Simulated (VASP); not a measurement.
# Ta2O5 (Pm) in VASP: single point with r2SCAN

Aim: the single point of Ta2O5 with r2SCAN.

Everything below comes from runs of VASP 6.6.1. Logs are shortened: lines on timing, memory, paths and dates and some standing lists are left out, and cuts for length are marked.

### Step 1. The cell of the first run

The structure is monoclinic, space group Pm (No. 6). The conventional cell has a = 3.666 Å, b = 3.857 Å, c = 6.456 Å, α = 90.00°, β = 90.00°, γ = 90.00°. Ta (site symmetry m) has 6 O at 1.93 to 2.32 Å within 2.6 Å. Within 2.4 Å of Ta (site symmetry m) lie 6 O at 1.83 to 2.07 Å. O (site symmetry m) has 2 Ta at 1.93 Å within 2.6 Å. Within 3.0 Å of O (site symmetry m) lie 3 Ta at 2.02 to 2.24 Å and 9 O at 2.32 to 2.90 Å. Within 2.7 Å of O (site symmetry m) lie 2 Ta at 1.93 Å and 4 O at 2.66 Å. O (site symmetry m) has 2 Ta at 1.83 Å within 2.4 Å. O (site symmetry m) has 3 Ta at 2.07 to 2.32 Å and 9 O at 2.32 to 2.90 Å within 3.0 Å.

### Step 2. Single point, r2SCAN (atom 1 (Ta) moved +0.150 Å towards its neighbour atom 4 (O) at 2.169 Å)

POSCAR

```
Ta2O5
1.0
    3.6656528721      0.0000000000      0.0000000000
    0.0000000000      3.8573466781      0.0000000000
    0.0000000000      0.0000000000      6.4561877307
Ta O
2 5
Direct
    0.4654226262      0.0000000000      0.5124248369
    0.0000000000      0.0000000000      0.0000000000
    0.5000000000      0.5000000000      0.5000000000
    0.0000000000      0.0000000000      0.6796671575
    0.0000000000      0.5000000000      0.0000000000
    0.5000000000      0.0000000000      0.0000000000
    0.0000000000      0.0000000000      0.3203328425
```

INCAR.step1

```
PREC = Accurate ; ENCUT = 520
ISMEAR = 0 ; SIGMA = 0.05
LREAL = F ; LASPH = T
NELM = 80 ; NBANDS = 35
GGA = PE ; ALGO = Normal
EDIFF = 1E-4 ; LWAVE = T
LCHARG = F
```

INCAR.step2

```
PREC = Accurate ; ENCUT = 520
EDIFF = 1E-6 ; ISMEAR = 0
SIGMA = 0.05 ; LREAL = F
LASPH = T ; NELM = 80
ALGO = Normal ; ISIF = 2
LWAVE = F ; LCHARG = F
METAGGA = R2SCAN ; LMIXTAU = T
NBANDS = 35 ; ISTART = 1
```

KPOINTS

```
Automatic mesh
0
Gamma
  8 8 4
```

Potentials or basis: VASP PAW PBE potentials, release 64 (Ta_pv, O).

Run with:

```console
$ cat potpaw_PBE.64/Ta_pv/POTCAR potpaw_PBE.64/O/POTCAR > POTCAR
$ cp INCAR.step1 INCAR
$ mpirun -np 1 vasp_std > vasp.out
$ cp INCAR.step2 INCAR
$ mpirun -np 1 vasp_std > vasp.out
```

OUTCAR:

```text
PREC = Accurate
   ENCUT = 520
   EDIFF = 1E-6
   ISMEAR = 0
   LREAL = F
   LASPH = T
   NELM = 80
   ISIF = 2
   METAGGA = R2SCAN
   ISTART = 1

 ion  position               nearest neighbor table
   1  0.465  0.000  0.512-   3 1.93   3 1.93   4 2.02   7 2.11   4 2.24   7 2.32   2 3.58
   2  0.000  0.000  0.000-   6 1.83   6 1.83   5 1.93   5 1.93   4 2.07   7 2.07   1 3.58
   3  0.500  0.500  0.500-   1 1.93   1 1.93
   4  0.000  0.000  0.680-   1 2.02   2 2.07   1 2.24
   5  0.000  0.500  0.000-   2 1.93   2 1.93
   6  0.500  0.000  0.000-   2 1.83   2 1.83
   7  0.000  0.000  0.320-   2 2.07   1 2.11   1 2.32

  LATTYP: Found a simple orthorhombic cell.
 ALAT       =     3.6656528721
 B/A-ratio  =     1.0522945878
 C/A-ratio  =     1.7612654433

  Lattice vectors:

 A1 = (   3.6656528721,   0.0000000000,   0.0000000000)
 A2 = (   0.0000000000,   3.8573466781,   0.0000000000)
 A3 = (   0.0000000000,   0.0000000000,   6.4561877307)

Analysis of symmetry for initial positions (statically):
=====================================================================
 Subroutine PRICEL returns:
 Original cell was already a primitive cell.

 Routine SETGRP: Setting up the symmetry group for a
 simple orthorhombic supercell.

 Subroutine GETGRP returns: Found  2 space group operations
 (whereof  2 operations were pure point group operations)
 out of a pool of  8 trial point group operations.

The static configuration has the point symmetry C_1h.

Analysis of symmetry for dynamics (positions and initial velocities):
=====================================================================
 Subroutine PRICEL returns:
 Original cell was already a primitive cell.

 Routine SETGRP: Setting up the symmetry group for a
 simple orthorhombic supercell.

 Subroutine GETGRP returns: Found  2 space group operations
 (whereof  2 operations were pure point group operations)
 out of a pool of  8 trial point group operations.

The dynamic configuration has the point symmetry C_1h.

 Subroutine INISYM returns: Found  2 space group operations
 (whereof  2 operations are pure point group operations),
 and found     1 'primitive' translations

----------------------------------------------------------------------------------------

                                     Primitive cell

  volume of cell :      91.2885

  direct lattice vectors                    reciprocal lattice vectors
     3.665652872  0.000000000  0.000000000     0.272802700  0.000000000  0.000000000
     0.000000000  3.857346678  0.000000000     0.000000000  0.259245560  0.000000000
     0.000000000  0.000000000  6.456187731     0.000000000  0.000000000  0.154890168

  length of vectors
     3.665652872  3.857346678  6.456187731     0.272802700  0.259245560  0.154890168

  position of ions in fractional coordinates (direct lattice)
     0.465422626  0.000000000  0.512424837
     0.000000000  0.000000000  0.000000000
     0.500000000  0.500000000  0.500000000
     0.000000000  0.000000000  0.679667157
     0.000000000  0.500000000  0.000000000
     0.500000000  0.000000000  0.000000000
     0.000000000  0.000000000  0.320332843

  ion indices of the primitive-cell ions
   primitive index   ion index
                 1           1
                 2           2
                 3           3
                 4           4
                 5           5
                 6           6
                 7           7

----------------------------------------------------------------------------------------

 KPOINTS: Automatic mesh

Automatic generation of k-mesh.
 Grid dimensions read from file:
 generate k-points for:    8    8    4

 Generating k-lattice:

  Cartesian coordinates                     Fractional coordinates (reciprocal lattice)
     0.034100337  0.000000000  0.000000000     0.125000000  0.000000000  0.000000000
     0.000000000  0.032405695  0.000000000     0.000000000  0.125000000  0.000000000
     0.000000000  0.000000000  0.038722542     0.000000000  0.000000000  0.250000000

  Length of vectors
     0.034100337  0.032405695  0.038722542

  Shift w.r.t. Gamma in fractional coordinates (k-lattice)
     0.000000000  0.000000000  0.000000000

 Subroutine IBZKPT returns following result:
 ===========================================

 Found     90 irreducible k-points:

 Following reciprocal coordinates:
            Coordinates               Weight
  0.000000  0.000000  0.000000      1.000000
  0.125000  0.000000  0.000000      2.000000
  0.250000  0.000000  0.000000      2.000000
  0.375000  0.000000  0.000000      2.000000
  0.500000  0.000000  0.000000      1.000000
  0.000000  0.125000  0.000000      2.000000
[... 16 lines left out ...]
  0.250000  0.500000  0.000000      2.000000
  0.375000  0.500000  0.000000      2.000000
 [... further k-points ...]
   k-points           NKPTS =     90   k-points in BZ     NKDIM =     90   number of bands    NBANDS=     35
   number of dos      NEDOS =    301   number of ions     NIONS =      7
   total plane-waves  NPLWV =  40320
   dimension x,y,z NGX =    28 NGY =   30 NGZ =   48
   dimension x,y,z NGXF=    56 NGYF=   60 NGZF=   96
   ions per type =               2   5
   NGX,Y,Z   is equivalent  to a cutoff of  12.70, 12.93, 12.36 a.u.
   NGXF,Y,Z  is equivalent  to a cutoff of  25.40, 25.86, 24.72 a.u.
 SYSTEM =  unknown system
   PREC   = accura    normal or accurate (medium, high low for compatibility)
   ISTART =      1    job   : 0-new  1-cont  2-samecut
   ICHARG =      0    charge: 1-file 2-atom 10-const
   ISPIN  =      1    spin polarized calculation?
   LNONCOLLINEAR =      F non collinear calculations
   LSORBIT =      F    spin-orbit coupling
   LASPH  =      T    aspherical Exc in radial PAW
   ENCUT  =  520.0 eV  38.22 Ry    6.18 a.u.   6.82  7.17 12.00*2*pi/ulx,y,z
   NELM   =     80;   NELMIN=  2; NELMDL=  0     # of ELM steps
   EDIFF  = 0.1E-05   stopping-criterion for ELM
   LREAL  =      F    real-space projection
   EDIFFG = 0.1E-04   stopping-criterion for IOM
   NSW    =      0    number of steps for IOM
   IBRION =     -1    ionic relax: 0-MD 1-quasi-New 2-CG
   NFREE  =      0    steps in history (QN), initial steepest desc. (CG)
   ISIF   =      2    stress and relaxation
   ISYM   =      2    0-nonsym 1-usesym 2-fastsym
   POTIM  = 0.5000    time-step for ionic-motion
   TEBEG  =    0.0;   TEEND  =   0.0 temperature during run
   PSTRESS=    0.0 pullay stress
   NELECT =      52.0000    total number of electrons
   NUPDOWN=      -1.0000    fix difference up-down
   EMIN   =  10.00;   EMAX   =-10.00  energy-range for DOS
   EFERMI =   0.00;   METHOD = LEGACY
   ISMEAR =     0;   SIGMA  =   0.05  broadening in eV -4-tet -1-fermi 0-gaus
   EFERMI_NEDOS =   21; number of points for ismear=-14 and -15
   IALGO  =     38    algorithm
   IMIX   =      4    mixing-type and parameters
     AMIX     =   0.40;   BMIX     =  1.00
     AMIX_MAG =   1.60;   BMIX_MAG =  1.00
  volume/ion in A,a.u.               =      13.04        88.01
  Fermi-wavevector in a.u.,A,eV,Ry     =   1.357075  2.564500 25.057209  1.841653
  Thomas-Fermi vector in A             =   2.484024
   LORBIT       =      0    0 simple, 1 ext, 2 COOP (PROOUT), +10 PAW based schemes
   METAGGA = R2SCAN    functional components
   LHFCALC =     F    Hartree Fock is set to
   AEXX    =    0.0000 exact exchange contribution
   IVDW    =     0    specifies the selected vdW correction
   LEPSILON=     F    determine dielectric tensor
   LRPA    =     F    only Hartree local field effects (RPA)
 non-spin polarized calculation
 Gauss-broadening in eV      SIGMA  =   0.05
  energy-cutoff  :      520.00
  volume of cell :       91.29
 maximum number of plane-waves:      2494
 NGX is ok and might be reduce to    28
   NGX = 13   NGY = 15   NGZ = 25

 number of electron      52.0000008 magnetization

 Free energy of the ion-electron system (eV)
  ---------------------------------------------------
  ext. energy  EPLUGINS =         0.00000000
  ---------------------------------------------------
  free energy    TOTEN  =      -146.34718199 eV

  energy without entropy =     -146.34718199  energy(sigma->0) =     -146.34718199

 E-fermi :   2.2547     XC(G=0): -11.1115

 val. band max:        2.0349069755   @ k =   0.5000   0.5000   0.5000
 cond. band min:       2.8784681213   @ k =   0.5000   0.0000   0.0000
 fundamental gap:      0.8435611458
 Fermi energy:         2.2547418039

 k-point     1 :       0.0000    0.0000    0.0000
  band No.  band energies     occupation
      1     -35.8520      2.00000
      2     -35.5408      2.00000
      3     -35.4587      2.00000
      4     -33.6239      2.00000
      5     -33.5001      2.00000
      6     -33.2622      2.00000
[... 27 lines left out ...]
     34       8.5496      0.00000
     35       8.9391      0.00000

 k-point     2 :       0.1250    0.0000    0.0000
  band No.  band energies     occupation
      1     -35.8490      2.00000
      2     -35.5401      2.00000
      3     -35.4761      2.00000
      4     -33.6676      2.00000
      5     -33.4987      2.00000
      6     -33.2605      2.00000
[... 27 lines left out ...]
     34       8.4240      0.00000
     35       8.6489      0.00000

 k-point     3 :       0.2500    0.0000    0.0000
  band No.  band energies     occupation
      1     -35.8416      2.00000
      2     -35.5384      2.00000
      3     -35.5179      2.00000
      4     -33.7709      2.00000
      5     -33.4952      2.00000
      6     -33.2564      2.00000
[... 27 lines left out ...]
     34       7.9090      0.00000
     35       8.9833      0.00000
[... 723 lines left out ...]
 k-point    23 :       0.2500    0.5000    0.0000
  band No.  band energies     occupation
      1     -35.8367      2.00000
      2     -35.6699      2.00000
      3     -35.5128      2.00000
      4     -33.7653      2.00000
      5     -33.4896      2.00000
      6     -33.4025      2.00000
[... 27 lines left out ...]
     34       8.9674      0.00000
     35      10.6151      0.00000

 k-point    24 :       0.3750    0.5000    0.0000
  band No.  band energies     occupation
      1     -35.8293      2.00000
      2     -35.6679      2.00000
      3     -35.5540      2.00000
      4     -33.8650      2.00000
      5     -33.4861      2.00000
      6     -33.3980      2.00000
[... 27 lines left out ...]
     34       9.9110      0.00000
     35      10.6431      0.00000

 [... further k-points ...]
[... 5 lines left out ...]
  --------------------------------------------------------------------------------------
  -------------------------------------------------------------------------------------
  Total        2.4287014      0.0865848      0.5966243      0.0000000      0.0000000     -0.7589873
  in kB       42.6254086      1.5196246     10.4711742      0.0000000      0.0000000    -13.3207577
  external PRESSURE =      18.2054024 kB  Pullay stress =       0.0000000 kB

 VOLUME and BASIS-vectors are now :
 -----------------------------------------------------------------------------
  energy-cutoff  :      520.00
  volume of cell :       91.29
      direct lattice vectors                 reciprocal lattice vectors
     3.665652872  0.000000000  0.000000000     0.272802700  0.000000000  0.000000000
     0.000000000  3.857346678  0.000000000     0.000000000  0.259245560  0.000000000
     0.000000000  0.000000000  6.456187731     0.000000000  0.000000000  0.154890168

 POSITION                                       TOTAL-FORCE (eV/Angst)
 -----------------------------------------------------------------------------------
      1.70608      0.00000      3.30831        -1.492603      0.000000     -0.737923
      0.00000      0.00000      0.00000         0.020324      0.000000      1.075062
      1.83283      1.92867      3.22809         0.161682      0.000000      0.191337
      0.00000      0.00000      4.38806         0.397862      0.000000      0.146631
      0.00000      1.92867      0.00000         0.000309      0.000000     -0.201093
      1.83283      0.00000      0.00000         0.050253      0.000000     -0.425457
      0.00000      0.00000      2.06813         0.862172      0.000000     -0.048559
 -----------------------------------------------------------------------------------
    total drift:                                0.000629      0.000000      0.001103

  FREE ENERGIE OF THE ION-ELECTRON SYSTEM (eV)
  ---------------------------------------------------
  free  energy   TOTEN  =      -146.3471819889 eV

  energy  without entropy=     -146.3471819889  energy(sigma->0) =     -146.34718199
```

Wall time 7 min (1 thread of Intel Xeon 6975P-C (Granite Rapids), shared host); peak memory 0.36 GiB.

Results:

| Property | Result |
| --- | --- |
| Free energy | -146.3472 eV |
| Pressure | 1.8 GPa |
| Largest force | 1.665 eV/Å |
| Band gap on the k mesh | 0.84 eV (least direct gap 1.07 eV) |

Forces on the atoms (eV/Å):
```
Ta  -1.493  0.000 -0.738
Ta   0.020  0.000  1.075
O    0.162  0.000  0.191
O    0.398  0.000  0.147
O    0.000  0.000 -0.201
O    0.050  0.000 -0.425
O    0.862  0.000 -0.049
```

Stress tensor (GPa, compression positive):
```
 4.26  0.00 -1.33
 0.00  0.15  0.00
-1.33  0.00  1.05
```

Levels at points of the mesh, in eV from the valence-band top:
```csv
k point,band 24,band 25,band 26,band 27,band 28,band 29
"(0.00, 0.00, 0.00)",-1.09,-0.94,-0.76,1.02,1.54,1.84
"(0.50, 0.00, 0.00)",-1.69,-1.35,-1.29,0.84,1.01,2.97
"(0.00, 0.50, 0.00)",-1.76,-1.57,-0.92,1.26,2.61,4.26
"(0.50, 0.50, 0.00)",-1.71,-1.04,0.00,1.07,3.86,3.91
"(0.00, 0.00, 0.50)",-1.42,-0.95,-0.76,1.55,1.62,2.03
"(0.50, 0.00, 0.50)",-1.63,-1.34,-1.21,0.90,1.32,2.10
"(0.00, 0.50, 0.50)",-1.88,-1.82,-1.45,1.82,3.25,4.25
"(0.50, 0.50, 0.50)",-2.52,-0.96,0.00,1.39,3.61,3.93
```

Caveat: the cell differs from its parent crystal (atom 1 (Ta) moved +0.150 Å towards its neighbour atom 4 (O) at 2.169 Å); the PAW data sets were made with another functional, which shifts forces and pressure a little; spin-orbit coupling is left out, which moves the levels of the heavy elements. A k mesh can miss the band edges.
